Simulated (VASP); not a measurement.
# HfTeSe (P3m1) in VASP: a series of runs, part 2 of 2

VASP 6.6.1. Earlier steps stand in the parts before.

### Step 5. Single point, r2SCAN (30.66 Å³/atom)

This run uses another cell than the first one, of 30.66 Å³/atom.

POSCAR

```
HfTeSe
1.0
    3.9351242052      0.0000000000      0.0000000000
   -1.9675621027      3.4079175288      0.0000000000
    0.0000000000      0.0000000000      6.8586632823
Hf Te Se
1 1 1
Direct
    0.0000000000      0.0000000000      0.9817656800
    0.6666666667      0.3333333333      0.2507150000
    0.3333333333      0.6666666667      0.7675193100
```

INCAR.step1

```
PREC = Accurate
ENCUT = 550
ISMEAR = -1
SIGMA = 0.05
LREAL = F
LASPH = T
NELM = 120
NBANDS = 18
GGA = PE
ALGO = Normal
EDIFF = 1E-5
LWAVE = T
LCHARG = F
GGA_COMPAT = F
```

INCAR.step2

```
PREC = Accurate
ENCUT = 550
EDIFF = 1E-6
ISMEAR = -1
SIGMA = 0.05
LREAL = F
LASPH = T
NELM = 120
ALGO = Normal
ISIF = 2
LWAVE = F
LCHARG = T
METAGGA = R2SCAN
LMIXTAU = T
LELF = T
LVHAR = T
NBANDS = 18
ISTART = 1
GGA_COMPAT = F
```

KPOINTS

```
Automatic mesh
0
Gamma
  8 8 4
```

Run with:

```bash
> cat potpaw_PBE.64/Hf_pv/POTCAR potpaw_PBE.64/Te/POTCAR potpaw_PBE.64/Se/POTCAR > POTCAR
> cp INCAR.step1 INCAR
> mpirun -np 1 vasp_std > vasp.out
> cp INCAR.step2 INCAR
> mpirun -np 1 vasp_std > vasp.out
```

It took 2.2 min on 1 thread of Intel Xeon 6975P-C (Granite Rapids), shared host; peak memory 0.27 GiB.

Results (log left out):

| Quantity | Value |
| --- | --- |
| Free energy | -88.6597 eV |
| Pressure | -2.6 GPa |
| Largest force | 0.427 eV/Å |
| Band gap on the k mesh | 0.27 eV (least direct gap 1.05 eV) |

Forces in eV/Å, atoms in the order of the input:
```
Hf   0.000  0.000  0.041
Te   0.000  0.000 -0.427
Se   0.000  0.000  0.386
```

Stress tensor (GPa, compression positive):
```
-2.59  0.00  0.00
 0.00 -2.59  0.00
 0.00  0.00 -2.51
```

Levels at points of the mesh, in eV from the valence-band top:
| k point | band 7 | band 8 | band 9 | band 10 | band 11 | band 12 | band 13 | band 14 | band 15 | band 16 |
| --- | --- | --- | --- | --- | --- | --- | --- | --- | --- | --- |
| (0.00, 0.00, 0.00) | -3.12 | -3.12 | -0.79 | 0.00 | 0.00 | 1.05 | 1.05 | 1.42 | 3.74 | 4.21 |
| (0.50, 0.00, 0.00) | -3.76 | -3.08 | -3.06 | -2.41 | -1.44 | 0.39 | 2.57 | 2.63 | 3.99 | 4.68 |
| (0.00, 0.00, 0.50) | -3.10 | -3.10 | -2.39 | -0.09 | -0.09 | 1.03 | 1.03 | 1.71 | 4.47 | 4.47 |
| (0.50, 0.00, 0.50) | -4.16 | -3.12 | -2.93 | -1.72 | -1.31 | 0.27 | 2.56 | 2.64 | 4.13 | 4.29 |

Caveat: the PAW data sets were made with another functional, which shifts forces and pressure a little; spin-orbit coupling is left out, which moves the levels of the heavy elements. A k mesh can miss the band edges.

### Step 6. Single point, r2SCAN (31.25 Å³/atom)

POSCAR

```
HfTeSe
1.0
    3.9601893664      0.0000000000      0.0000000000
   -1.9800946833      3.4296245951      0.0000000000
    0.0000000000      0.0000000000      6.9023502135
Hf Te Se
1 1 1
Direct
    0.0000000000      0.0000000000      0.9817656800
    0.6666666667      0.3333333333      0.2507150000
    0.3333333333      0.6666666667      0.7675193100
```

INCAR.step1

```
SYSTEM = HfTeSe
  PREC = Accurate
  ENCUT = 550
  ISMEAR = -1
  SIGMA = 0.05
  LREAL = .False.
  LASPH = .True.
  NELM = 120
  NBANDS = 18
  GGA = PE
  ALGO = Normal
  EDIFF = 1E-5
  LWAVE = .True.
  LCHARG = .False.
  GGA_COMPAT = .False.
```

INCAR.step2

```
SYSTEM = HfTeSe
  PREC = Accurate
  ENCUT = 550
  EDIFF = 1E-6
  ISMEAR = -1
  SIGMA = 0.05
  LREAL = .False.
  LASPH = .True.
  NELM = 120
  ALGO = Normal
  ISIF = 2
  LWAVE = .False.
  LCHARG = .True.
  METAGGA = R2SCAN
  LMIXTAU = .True.
  LELF = .True.
  LVHAR = .True.
  NBANDS = 18
  ISTART = 1
  GGA_COMPAT = .False.
```

KPOINTS

```
Automatic mesh
0
Gamma
  8 8 4
  0 0 0
```

Potentials or basis: VASP PAW PBE potentials, release 64 (Hf_pv, Te, Se).

Run with:

```bash
> cat potpaw_PBE.64/Hf_pv/POTCAR potpaw_PBE.64/Te/POTCAR potpaw_PBE.64/Se/POTCAR > POTCAR
> cp INCAR.step1 INCAR
> mpirun -np 1 vasp_std > vasp.out
> cp INCAR.step2 INCAR
> mpirun -np 1 vasp_std > vasp.out
```

OUTCAR:

```text
SYSTEM = HfTeSe
   PREC = Accurate
   ENCUT = 550
   EDIFF = 1E-6
   ISMEAR = -1
   LREAL = .False.
   LASPH = .True.
   NELM = 120
   ISIF = 2
   METAGGA = R2SCAN
   ISTART = 1

 ion  position               nearest neighbor table
   1  0.000  0.000  0.982-   3 2.72   3 2.72   3 2.72   2 2.95   2 2.95   2 2.95
   2  0.667  0.333  0.251-   1 2.95   1 2.95   1 2.95
   3  0.333  0.667  0.768-   1 2.72   1 2.72   1 2.72

  LATTYP: Found a hexagonal cell.
 ALAT       =     3.9601893664
 C/A-ratio  =     1.7429343839

  Lattice vectors:

 A1 = (   3.9601893664,   0.0000000000,   0.0000000000)
 A2 = (  -1.9800946833,   3.4296245951,   0.0000000000)
 A3 = (   0.0000000000,   0.0000000000,   6.9023502135)

Analysis of symmetry for initial positions (statically):
=====================================================================
 Subroutine PRICEL returns:
 Original cell was already a primitive cell.

 Routine SETGRP: Setting up the symmetry group for a
 hexagonal supercell.

 Subroutine GETGRP returns: Found  6 space group operations
 (whereof  6 operations were pure point group operations)
 out of a pool of 24 trial point group operations.

The static configuration has the point symmetry C_3v.

Analysis of symmetry for dynamics (positions and initial velocities):
=====================================================================
 Subroutine PRICEL returns:
 Original cell was already a primitive cell.

 Routine SETGRP: Setting up the symmetry group for a
 hexagonal supercell.

 Subroutine GETGRP returns: Found  6 space group operations
 (whereof  6 operations were pure point group operations)
 out of a pool of 24 trial point group operations.

The dynamic configuration has the point symmetry C_3v.

 Subroutine INISYM returns: Found  6 space group operations
 (whereof  6 operations are pure point group operations),
 and found     1 'primitive' translations

----------------------------------------------------------------------------------------

                                     Primitive cell

  volume of cell :      93.7475

  direct lattice vectors                    reciprocal lattice vectors
     3.960189366  0.000000000  0.000000000     0.252513177  0.145788551  0.000000000
    -1.980094683  3.429624595  0.000000000     0.000000000  0.291577102  0.000000000
     0.000000000  0.000000000  6.902350214     0.000000000  0.000000000  0.144878189

  length of vectors
     3.960189366  3.960189366  6.902350214     0.291577102  0.291577102  0.144878189

  position of ions in fractional coordinates (direct lattice)
     0.000000000  0.000000000  0.981765680
     0.666666667  0.333333333  0.250715000
     0.333333333  0.666666667  0.767519310

  ion indices of the primitive-cell ions
   primitive index   ion index
                 1           1
                 2           2
                 3           3

----------------------------------------------------------------------------------------

 KPOINTS: Automatic mesh

Automatic generation of k-mesh.
 Grid dimensions read from file:
 generate k-points for:    8    8    4

 Generating k-lattice:

  Cartesian coordinates                     Fractional coordinates (reciprocal lattice)
     0.031564147  0.018223569  0.000000000     0.125000000  0.000000000  0.000000000
     0.000000000  0.036447138  0.000000000     0.000000000  0.125000000  0.000000000
     0.000000000  0.000000000  0.036219547     0.000000000  0.000000000  0.250000000

  Length of vectors
     0.036447138  0.036447138  0.036219547

  Shift w.r.t. Gamma in fractional coordinates (k-lattice)
     0.000000000  0.000000000  0.000000000

 Subroutine IBZKPT returns following result:
 ===========================================

 Found     35 irreducible k-points:

 Following reciprocal coordinates:
            Coordinates               Weight
  0.000000  0.000000  0.000000      1.000000
  0.125000  0.000000  0.000000      6.000000
  0.250000  0.000000  0.000000      6.000000
  0.375000 -0.000000  0.000000      6.000000
  0.500000  0.000000  0.000000      3.000000
  0.125000  0.125000  0.000000      6.000000
[... 16 lines left out ...]
 -0.125000  0.500000  0.250000     12.000000
  0.250000  0.250000  0.250000     12.000000
 [... further k-points ...]
   k-points           NKPTS =     35   k-points in BZ     NKDIM =     35   number of bands    NBANDS=     18
   number of dos      NEDOS =    301   number of ions     NIONS =      3
   total plane-waves  NPLWV =  48600
   dimension x,y,z NGX =    30 NGY =   30 NGZ =   54
   dimension x,y,z NGXF=    60 NGYF=   60 NGZF=  108
   ions per type =               1   1   1
   NGX,Y,Z   is equivalent  to a cutoff of  12.59, 12.59, 13.01 a.u.
   NGXF,Y,Z  is equivalent  to a cutoff of  25.19, 25.19, 26.01 a.u.
 SYSTEM =  HfTeSe
   PREC   = accura    normal or accurate (medium, high low for compatibility)
   ISTART =      1    job   : 0-new  1-cont  2-samecut
   ICHARG =      0    charge: 1-file 2-atom 10-const
   ISPIN  =      1    spin polarized calculation?
   LNONCOLLINEAR =      F non collinear calculations
   LSORBIT =      F    spin-orbit coupling
   LASPH  =      T    aspherical Exc in radial PAW
   ENCUT  =  550.0 eV  40.42 Ry    6.36 a.u.   7.57  7.57 13.20*2*pi/ulx,y,z
   NELM   =    120;   NELMIN=  2; NELMDL=  0     # of ELM steps
   EDIFF  = 0.1E-05   stopping-criterion for ELM
   LREAL  =      F    real-space projection
   EDIFFG = 0.1E-04   stopping-criterion for IOM
   NSW    =      0    number of steps for IOM
   IBRION =     -1    ionic relax: 0-MD 1-quasi-New 2-CG
   NFREE  =      0    steps in history (QN), initial steepest desc. (CG)
   ISIF   =      2    stress and relaxation
   ISYM   =      2    0-nonsym 1-usesym 2-fastsym
   POTIM  = 0.5000    time-step for ionic-motion
   TEBEG  =    0.0;   TEEND  =   0.0 temperature during run
   PSTRESS=    0.0 pullay stress
   NELECT =      22.0000    total number of electrons
   NUPDOWN=      -1.0000    fix difference up-down
   EMIN   =  10.00;   EMAX   =-10.00  energy-range for DOS
   EFERMI =   0.00;   METHOD = LEGACY
   ISMEAR =    -1;   SIGMA  =   0.05  broadening in eV -4-tet -1-fermi 0-gaus
   EFERMI_NEDOS =   21; number of points for ismear=-14 and -15
   IALGO  =     38    algorithm
   IMIX   =      4    mixing-type and parameters
     AMIX     =   0.40;   BMIX     =  1.00
     AMIX_MAG =   1.60;   BMIX_MAG =  1.00
  volume/ion in A,a.u.               =      31.25       210.88
  Fermi-wavevector in a.u.,A,eV,Ry     =   1.009786  1.908218 13.873414  1.019667
  Thomas-Fermi vector in A             =   2.142735
   LORBIT       =      0    0 simple, 1 ext, 2 COOP (PROOUT), +10 PAW based schemes
   METAGGA = R2SCAN    functional components
   LHFCALC =     F    Hartree Fock is set to
   AEXX    =    0.0000 exact exchange contribution
   IVDW    =     0    specifies the selected vdW correction
   LEPSILON=     F    determine dielectric tensor
   LRPA    =     F    only Hartree local field effects (RPA)
 non-spin polarized calculation
  energy-cutoff  :      550.00
  volume of cell :       93.75
 maximum number of plane-waves:      2770
   NGX = 15   NGY = 15   NGZ = 27

 number of electron      22.0000003 magnetization

 Free energy of the ion-electron system (eV)
  ---------------------------------------------------
  ext. energy  EPLUGINS =         0.00000000
  ---------------------------------------------------
  free energy    TOTEN  =       -88.62520640 eV

  energy without entropy =      -88.62436002  energy(sigma->0) =      -88.62478321

 E-fermi :   3.5623     XC(G=0):  -9.3738

 val. band max:        3.4185328232   @ k =   0.0000   0.0000   0.0000
 cond. band min:       3.7330574959   @ k =   0.5000   0.0000   0.5000
 fundamental gap:      0.3145246726
 Fermi energy:         3.5622936998

 k-point     1 :       0.0000    0.0000    0.0000
  band No.  band energies     occupation
      1     -29.7529      2.00000
      2     -29.7375      2.00000
      3     -29.7375      2.00000
      4     -10.4638      2.00000
      5      -8.0969      2.00000
      6      -1.6432      2.00000
[... 10 lines left out ...]
     17       7.5647      0.00000
     18       8.8718      0.00000
[... 463 lines left out ...]
 k-point    24 :       0.2500    0.2500    0.2500
  band No.  band energies     occupation
      1     -29.7936      2.00000
      2     -29.7668      2.00000
      3     -29.7382      2.00000
      4      -9.8424      2.00000
      5      -7.3421      2.00000
      6      -1.2173      2.00000
[... 10 lines left out ...]
     17       9.0891      0.00000
     18       9.9328      0.00000

 [... further k-points ...]
[... 5 lines left out ...]
  --------------------------------------------------------------------------------------
  -------------------------------------------------------------------------------------
  Total       -2.1844921     -2.1844921     -2.1072004      0.0000000      0.0000000      0.0000000
  in kB      -37.3337435    -37.3337435    -36.0128000      0.0000000      0.0000000      0.0000000
  external PRESSURE =     -36.8934290 kB  Pullay stress =       0.0000000 kB

 VOLUME and BASIS-vectors are now :
 -----------------------------------------------------------------------------
  energy-cutoff  :      550.00
  volume of cell :       93.75
      direct lattice vectors                 reciprocal lattice vectors
     3.960189366  0.000000000  0.000000000     0.252513177  0.145788551  0.000000000
    -1.980094683  3.429624595  0.000000000     0.000000000  0.291577102  0.000000000
     0.000000000  0.000000000  6.902350214     0.000000000  0.000000000  0.144878189

 POSITION                                       TOTAL-FORCE (eV/Angst)
 -----------------------------------------------------------------------------------
      0.00000      0.00000      6.77649         0.000000      0.000000      0.062579
      1.98009      1.14321      1.73052        -0.000000     -0.000000     -0.622588
     -0.00000      2.28642      5.29769        -0.000000     -0.000000      0.560009
 -----------------------------------------------------------------------------------
    total drift:                                0.000000     -0.000000     -0.000179

  FREE ENERGIE OF THE ION-ELECTRON SYSTEM (eV)
  ---------------------------------------------------
  free  energy   TOTEN  =       -88.6252064017 eV

  energy  without entropy=      -88.6243600172  energy(sigma->0) =      -88.62478321
```

Wall time 2.3 min (1 thread of Intel Xeon 6975P-C (Granite Rapids), shared host); peak memory 0.27 GiB.

What came out:

```
Free energy            : -88.6252 eV
Pressure               : -3.7 GPa
Largest force          : 0.623 eV/Å
Band gap on the k mesh : 0.31 eV (least direct gap 1.07 eV)
```

Forces in eV/Å, atoms in the order of the input:
```
Hf   0.000  0.000  0.063
Te   0.000  0.000 -0.623
Se   0.000  0.000  0.560
```

Stress tensor (GPa, compression positive):
```
-3.73  0.00  0.00
 0.00 -3.73  0.00
 0.00  0.00 -3.60
```

Levels at points of the mesh, in eV from the valence-band top:
```tsv
k point	band 7	band 8	band 9	band 10	band 11	band 12	band 13	band 14	band 15	band 16
(0.00, 0.00, 0.00)	-3.04	-3.04	-0.77	0.00	0.00	1.07	1.07	1.43	3.68	4.15
(0.50, 0.00, 0.00)	-3.67	-3.00	-3.00	-2.35	-1.40	0.43	2.54	2.59	3.96	4.60
(0.00, 0.00, 0.50)	-3.03	-3.03	-2.32	-0.09	-0.09	1.05	1.05	1.70	4.39	4.39
(0.50, 0.00, 0.50)	-4.06	-3.05	-2.85	-1.69	-1.28	0.31	2.53	2.60	4.12	4.23
```

Caveat: the cell stands under tension; the PAW data sets were made with another functional, which shifts forces and pressure a little; spin-orbit coupling is left out, which moves the levels of the heavy elements. A k mesh can miss the band edges.

### Step 7. The runs side by side

| level | potentials or basis | cell | cutoff (eV) | gap on the mesh (eV) | pressure (GPa) | largest force (eV/Å) |
| --- | --- | --- | --- | --- | --- | --- |
| LDA | VASP PAW LDA potentials, release 64 (Hf_pv, Te, Se) | a = 3.960, b = 3.960, c = 6.902 Å, angles 90.0, 90.0, 120.0°, 3 atoms | 500 | none | -6.9 | 0.80 |
| r2SCAN | VASP PAW PBE potentials, release 64 (Hf_pv, Te, Se) | a = 3.805, b = 3.805, c = 6.631 Å, angles 90.0, 90.0, 120.0°, 3 atoms | 550 | none | 5.1 | 0.82 |
| r2SCAN | VASP PAW PBE potentials, release 64 (Hf_pv, Te, Se) | a = 3.910, b = 3.910, c = 6.814 Å, angles 90.0, 90.0, 120.0°, 3 atoms | 550 | 0.22 | -1.3 | 0.22 |
| r2SCAN | VASP PAW PBE potentials, release 64 (Hf_pv, Te, Se) | a = 3.935, b = 3.935, c = 6.859 Å, angles 90.0, 90.0, 120.0°, 3 atoms | 550 | 0.27 | -2.6 | 0.43 |
| r2SCAN | VASP PAW PBE potentials, release 64 (Hf_pv, Te, Se) | a = 3.960, b = 3.960, c = 6.902 Å, angles 90.0, 90.0, 120.0°, 3 atoms | 550 | 0.31 | -3.7 | 0.62 |

Alike in all rows: task single point; no spin polarisation; k mesh 8 × 8 × 4; smearing fermi-dirac 0.05 eV.

Caveats: spin-orbit coupling is left out, which moves the levels of the heavy elements; the PAW data sets were made with another functional, which shifts forces and pressure a little (at least some runs); the cell stands under tension (at least some runs); the cell stands under pressure (at least some runs).

Absolute energies hang on the potentials; compare differences alone.
